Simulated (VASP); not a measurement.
# CaC2 (R-3m) in VASP: further runs

The runs below take CaC2 through single point, with r2SCAN.

Everything below comes from runs of VASP 6.6.1. Logs are shortened: lines on timing, memory, paths and dates and some standing lists are left out, and cuts for length are marked.

## (1) The cell of the first run

It takes space group R-3m (No. 166, trigonal). Conventional cell: a = 3.861 Å, b = 3.861 Å, c = 11.252 Å, α = 90.00°, β = 90.00°, γ = 120.00°. Within 3.4 Å of Ca (site symmetry -3m) lie 12 C at 2.56 to 3.35 Å. C (site symmetry 3m) has 1 C at 1.24 Å within 1.7 Å.

## (2) Single point, r2SCAN (strain along c alone, the other axes held: -4.5 %, then relaxed in part)

POSCAR

```
CaC2
1.0
    3.8614629663      0.0000000000      0.0000000000
   -1.9307314831      3.3441250246      0.0000000000
    0.0000000000      0.0000000000     11.2517129893
Ca C
3 6
Direct
    0.0000000000      0.0000000000      0.0000000000
    0.6666666667      0.3333333333      0.3333333333
    0.3333333333      0.6666666667      0.6666666667
    0.6666666667      0.3333333333      0.8885584792
    0.6666666667      0.3333333333      0.7781081874
    0.3333333333      0.6666666667      0.2218918126
    0.3333333333      0.6666666667      0.1114415208
    0.0000000000      0.0000000000      0.5552251459
    0.0000000000      0.0000000000      0.4447748541
```

INCAR.step1

```
SYSTEM = CaC2
  PREC = Accurate
  ENCUT = 520
  ISMEAR = 0
  SIGMA = 0.02
  LREAL = .FALSE.
  LASPH = .TRUE.
  NELM = 100
  NBANDS = 37
  GGA = PE
  ALGO = Normal
  EDIFF = 1E-4
  LWAVE = .TRUE.
  LCHARG = .FALSE.
```

INCAR.step2

```
SYSTEM = CaC2
  PREC = Accurate
  ENCUT = 520
  EDIFF = 1E-6
  ISMEAR = 0
  SIGMA = 0.02
  LREAL = .FALSE.
  LASPH = .TRUE.
  NELM = 100
  ALGO = Normal
  ISIF = 2
  LWAVE = .FALSE.
  LCHARG = .FALSE.
  METAGGA = R2SCAN
  LMIXTAU = .TRUE.
  NBANDS = 37
  ISTART = 1
```

KPOINTS

```
regular mesh
0
G
  9 9 2
  0 0 0
```

Potentials or basis: VASP PAW PBE potentials, release 64 (Ca_sv, C).

Launch:

```bash
$ cat potpaw_PBE.64/Ca_sv/POTCAR potpaw_PBE.64/C/POTCAR > POTCAR
$ cp INCAR.step1 INCAR
$ mpirun -np 1 vasp_std > vasp.out
$ cp INCAR.step2 INCAR
$ mpirun -np 1 vasp_std > vasp.out
```

OUTCAR:

```text
SYSTEM = CaC2
   PREC = Accurate
   ENCUT = 520
   EDIFF = 1E-6
   ISMEAR = 0
   LREAL = .FALSE.
   LASPH = .TRUE.
   NELM = 100
   ISIF = 2
   METAGGA = R2SCAN
   ISTART = 1

 ion  position               nearest neighbor table
   1  0.000  0.000  0.000-   4 2.56   7 2.56   7 2.56   4 2.56   4 2.56   7 2.56
   2  0.667  0.333  0.333-   6 2.56   6 2.56   9 2.56   6 2.56   9 2.56   9 2.56
   3  0.333  0.667  0.667-   5 2.56   5 2.56   8 2.56   5 2.56   8 2.56   8 2.56
   4  0.667  0.333  0.889-   5 1.24   1 2.56   1 2.56   1 2.56
   5  0.667  0.333  0.778-   4 1.24   3 2.56   3 2.56   3 2.56
   6  0.333  0.667  0.222-   7 1.24   2 2.56   2 2.56   2 2.56
   7  0.333  0.667  0.111-   6 1.24   1 2.56   1 2.56   1 2.56
   8  0.000  0.000  0.555-   9 1.24   3 2.56   3 2.56   3 2.56
   9  0.000  0.000  0.445-   8 1.24   2 2.56   2 2.56   2 2.56

  LATTYP: Found a hexagonal cell.
 ALAT       =     3.8614629663
 C/A-ratio  =     2.9138471837

  Lattice vectors:

 A1 = (   3.8614629663,   0.0000000000,   0.0000000000)
 A2 = (  -1.9307314831,   3.3441250246,   0.0000000000)
 A3 = (   0.0000000000,   0.0000000000,  11.2517129893)

Analysis of symmetry for initial positions (statically):
=====================================================================
 Subroutine PRICEL returns following result:

  LATTYP: Found a trigonal (rhomboedric) cell.
 ALAT       =     4.3631504150
 COS(alpha) =     0.6083723179

  Lattice vectors:

 A1 = (   0.0000000002,  -2.2294166832,   3.7505709961)
 A2 = (   1.9307314828,   1.1147083418,   3.7505709972)
 A3 = (  -1.9307314829,   1.1147083414,   3.7505709961)

   3 primitive cells build up your supercell.

 Routine SETGRP: Setting up the symmetry group for a
 hexagonal supercell.

 Subroutine GETGRP returns: Found 12 space group operations
 (whereof 12 operations were pure point group operations)
 out of a pool of 24 trial point group operations.

The static configuration has the point symmetry D_3d.

Analysis of symmetry for dynamics (positions and initial velocities):
=====================================================================
 Subroutine PRICEL returns following result:

  LATTYP: Found a trigonal (rhomboedric) cell.
 ALAT       =     4.3631504150
 COS(alpha) =     0.6083723179

  Lattice vectors:

 A1 = (   0.0000000002,  -2.2294166832,   3.7505709961)
[... 117 lines left out ...]
   IBRION =     -1    ionic relax: 0-MD 1-quasi-New 2-CG
   NFREE  =      0    steps in history (QN), initial steepest desc. (CG)
   ISIF   =      2    stress and relaxation
   ISYM   =      2    0-nonsym 1-usesym 2-fastsym
   POTIM  = 0.5000    time-step for ionic-motion
   TEBEG  =    0.0;   TEEND  =   0.0 temperature during run
   PSTRESS=    0.0 pullay stress
   NELECT =      54.0000    total number of electrons
   NUPDOWN=      -1.0000    fix difference up-down
   EMIN   =  10.00;   EMAX   =-10.00  energy-range for DOS
   EFERMI =   0.00;   METHOD = LEGACY
   ISMEAR =     0;   SIGMA  =   0.02  broadening in eV -4-tet -1-fermi 0-gaus
   EFERMI_NEDOS =   21; number of points for ismear=-14 and -15
   IALGO  =     38    algorithm
   IMIX   =      4    mixing-type and parameters
     AMIX     =   0.40;   BMIX     =  1.00
     AMIX_MAG =   1.60;   BMIX_MAG =  1.00
  volume/ion in A,a.u.               =      16.14       108.94
  Fermi-wavevector in a.u.,A,eV,Ry     =   1.177032  2.224269 18.849582  1.385405
  Thomas-Fermi vector in A             =   2.313386
   LORBIT       =      0    0 simple, 1 ext, 2 COOP (PROOUT), +10 PAW based schemes
   METAGGA = R2SCAN    functional components
   LHFCALC =     F    Hartree Fock is set to
   AEXX    =    0.0000 exact exchange contribution
   IVDW    =     0    specifies the selected vdW correction
   LEPSILON=     F    determine dielectric tensor
   LRPA    =     F    only Hartree local field effects (RPA)
 non-spin polarized calculation
 Gauss-broadening in eV      SIGMA  =   0.02
  energy-cutoff  :      520.00
  volume of cell :      145.30
 maximum number of plane-waves:      3948
 NGX is ok and might be reduce to    30
   NGX = 15   NGY = 15   NGZ = 41

 number of electron      53.9999995 magnetization

 Free energy of the ion-electron system (eV)
  ---------------------------------------------------
  ext. energy  EPLUGINS =         0.00000000
  ---------------------------------------------------
  free energy    TOTEN  =       -81.41691193 eV

  energy without entropy =      -81.41691193  energy(sigma->0) =      -81.41691193

 E-fermi :   1.5818     XC(G=0):  -9.8140

 val. band max:        1.3536027682   @ k =   0.0000   0.0000   0.5000
 cond. band min:       4.4068296731   @ k =   0.4444   0.0000   0.0000
 fundamental gap:      3.0532269049
 Fermi energy:         1.5817704018

 k-point     1 :       0.0000    0.0000    0.0000
  band No.  band energies     occupation
      1     -39.2609      2.00000
      2     -39.2582      2.00000
      3     -39.2582      2.00000
      4     -19.5507      2.00000
      5     -19.5507      2.00000
      6     -19.4783      2.00000
[... 949 lines left out ...]
     36       7.7481      0.00000
     37       8.4455      0.00000

------------------------ aborting loop because EDIFF is reached ----------------------------------------

  FORCE on cell =-STRESS in cart. coord.  units (eV):
  Direction    XX          YY          ZZ          XY          YZ          ZX
  --------------------------------------------------------------------------------------
  -------------------------------------------------------------------------------------
  Total        2.2022221      2.2022221      5.6125505      0.0000000      0.0000000      0.0000000
  in kB       24.2839129     24.2839129     61.8896201      0.0000000      0.0000000      0.0000000
  external PRESSURE =      36.8191487 kB  Pullay stress =       0.0000000 kB

 VOLUME and BASIS-vectors are now :
 -----------------------------------------------------------------------------
  energy-cutoff  :      520.00
  volume of cell :      145.30
      direct lattice vectors                 reciprocal lattice vectors
     3.861462966  0.000000000  0.000000000     0.258969206  0.149515941  0.000000000
    -1.930731483  3.344125025  0.000000000     0.000000000  0.299031882  0.000000000
     0.000000000  0.000000000 11.251712989     0.000000000  0.000000000  0.088875356

 POSITION                                       TOTAL-FORCE (eV/Angst)
 -----------------------------------------------------------------------------------
      0.00000      0.00000      0.00000        -0.000000     -0.000000      0.000000
      1.93073      1.11471      3.75057         0.000000     -0.000000      0.000000
     -0.00000      2.22942      7.50114         0.000000     -0.000000      0.000000
      1.93073      1.11471      9.99780         0.000000     -0.000000      0.165114
      1.93073      1.11471      8.75505        -0.000000      0.000000     -0.165114
     -0.00000      2.22942      2.49666         0.000000     -0.000000      0.165114
     -0.00000      2.22942      1.25391        -0.000000      0.000000     -0.165114
      0.00000      0.00000      6.24723         0.000000     -0.000000      0.165114
      0.00000      0.00000      5.00448        -0.000000      0.000000     -0.165114
 -----------------------------------------------------------------------------------
    total drift:                                0.000000     -0.000000      0.000000

  FREE ENERGIE OF THE ION-ELECTRON SYSTEM (eV)
  ---------------------------------------------------
  free  energy   TOTEN  =       -81.4169119257 eV

  energy  without entropy=      -81.4169119257  energy(sigma->0) =      -81.41691193
```

OUTCAR.step1:

```text
SYSTEM = CaC2
   PREC = Accurate
   ENCUT = 520
   ISMEAR = 0
   LREAL = .FALSE.
   LASPH = .TRUE.
   NELM = 100
[... 1216 lines left out ...]
     -0.00000      2.22942      1.25391         0.000000     -0.000000     -0.758072
      0.00000      0.00000      6.24723         0.000000     -0.000000      0.758072
      0.00000      0.00000      5.00448        -0.000000      0.000000     -0.758072
 -----------------------------------------------------------------------------------
    total drift:                                0.000000     -0.000000      0.000000

  FREE ENERGIE OF THE ION-ELECTRON SYSTEM (eV)
  ---------------------------------------------------
  free  energy   TOTEN  =       -60.5153689610 eV

  energy  without entropy=      -60.5153689610  energy(sigma->0) =      -60.51536896
```

Run time: 9.1 min. Hardware: 1 thread of Intel Xeon 8259CL, shared host; peak memory 0.35 GiB.

Results:

| Quantity | Value |
| --- | --- |
| Free energy | -81.4169 eV |
| Pressure | 3.7 GPa |
| Largest force | 0.165 eV/Å |
| Band gap on the k mesh | 3.05 eV |

Forces on the atoms (eV/Å):
```
Ca   0.000  0.000  0.000
Ca   0.000  0.000  0.000
Ca   0.000  0.000  0.000
C    0.000  0.000  0.165
C    0.000  0.000 -0.165
C    0.000  0.000  0.165
C    0.000  0.000 -0.165
C    0.000  0.000  0.165
C    0.000  0.000 -0.165
```

Levels at points of the mesh, in eV from the valence-band top:
| k point | band 23 | band 24 | band 25 | band 26 | band 27 | band 28 | band 29 | band 30 | band 31 | band 32 |
| --- | --- | --- | --- | --- | --- | --- | --- | --- | --- | --- |
| (0.00, 0.00, 0.00) | -1.76 | -1.08 | -1.08 | -0.49 | -0.49 | 3.20 | 3.20 | 4.64 | 5.28 | 5.28 |
| (0.00, 0.00, 0.50) | -1.35 | -1.35 | -1.35 | -1.35 | 0.00 | 3.85 | 3.85 | 3.85 | 3.85 | 4.79 |

Caveat: the cell differs from its parent crystal (strain along c alone, the other axes held: -4.5 %, then relaxed in part); the cell stands under pressure; the PAW data sets were made with another functional, which shifts forces and pressure a little. A k mesh can miss the band edges.

## (3) Single point, r2SCAN

POSCAR is that of step 2.

INCAR.step1

```
PREC     = Accurate       # precision mode
ENCUT    = 520            # plane-wave cutoff, eV
ISMEAR   = 0              # smearing method
SIGMA    = 0.02           # smearing width, eV
LREAL    = False          # projectors in reciprocal space
LASPH    = True           # aspherical terms in the spheres
NELM     = 80             # most SCF steps
NBANDS   = 37             # bands
GGA      = PE             # functional
ALGO     = Normal         # electronic algorithm
EDIFF    = 1E-4           # SCF threshold, eV
LWAVE    = True           # write WAVECAR
LCHARG   = False          # write CHGCAR
```

INCAR.step2

```
PREC     = Accurate       # precision mode
ENCUT    = 520            # plane-wave cutoff, eV
EDIFF    = 1E-6           # SCF threshold, eV
ISMEAR   = 0              # smearing method
SIGMA    = 0.02           # smearing width, eV
LREAL    = False          # projectors in reciprocal space
LASPH    = True           # aspherical terms in the spheres
NELM     = 80             # most SCF steps
ALGO     = Normal         # electronic algorithm
ISIF     = 2              # what is computed and relaxed
LWAVE    = False          # write WAVECAR
LCHARG   = False          # write CHGCAR
METAGGA  = R2SCAN         # meta-GGA
LMIXTAU  = True         
NBANDS   = 37             # bands
ISTART   = 1
```

KPOINTS

```
regular mesh
0
Gamma
  9 9 2
```

Potentials or basis: VASP PAW PBE potentials, release 64 (Ca_sv, C).

Launch:

```bash
$ cat potpaw_PBE.64/Ca_sv/POTCAR potpaw_PBE.64/C/POTCAR > POTCAR
$ cp INCAR.step1 INCAR
$ mpirun -np 1 vasp_std > vasp.out
$ cp INCAR.step2 INCAR
$ mpirun -np 1 vasp_std > vasp.out
```

Wall time 8.6 min (1 thread of Intel Xeon 8259CL, shared host); peak memory 0.35 GiB.

It converged, with:

* Free energy: -81.4169 eV
* Pressure: 3.7 GPa
* Largest force: 0.165 eV/Å
* Band gap on the k mesh: 3.05 eV

Forces on the atoms (eV/Å):
```
Ca   0.000  0.000  0.000
Ca   0.000  0.000  0.000
Ca   0.000  0.000  0.000
C    0.000  0.000  0.165
C    0.000  0.000 -0.165
C    0.000  0.000  0.165
C    0.000  0.000 -0.165
C    0.000  0.000  0.165
C    0.000  0.000 -0.165
```

Stress tensor (GPa, compression positive):
```
2.43 0.00 0.00
0.00 2.43 0.00
0.00 0.00 6.19
```

Levels at points of the mesh, in eV from the valence-band top:
| k point | band 23 | band 24 | band 25 | band 26 | band 27 | band 28 | band 29 | band 30 | band 31 | band 32 |
| --- | --- | --- | --- | --- | --- | --- | --- | --- | --- | --- |
| (0.00, 0.00, 0.00) | -1.76 | -1.08 | -1.08 | -0.49 | -0.49 | 3.20 | 3.20 | 4.64 | 5.28 | 5.28 |
| (0.00, 0.00, 0.50) | -1.35 | -1.35 | -1.35 | -1.35 | 0.00 | 3.85 | 3.85 | 3.85 | 3.85 | 4.79 |

Caveat: the cell stands under pressure; the PAW data sets were made with another functional, which shifts forces and pressure a little. A k mesh can miss the band edges.

(Part 1 of 2 ends here.)
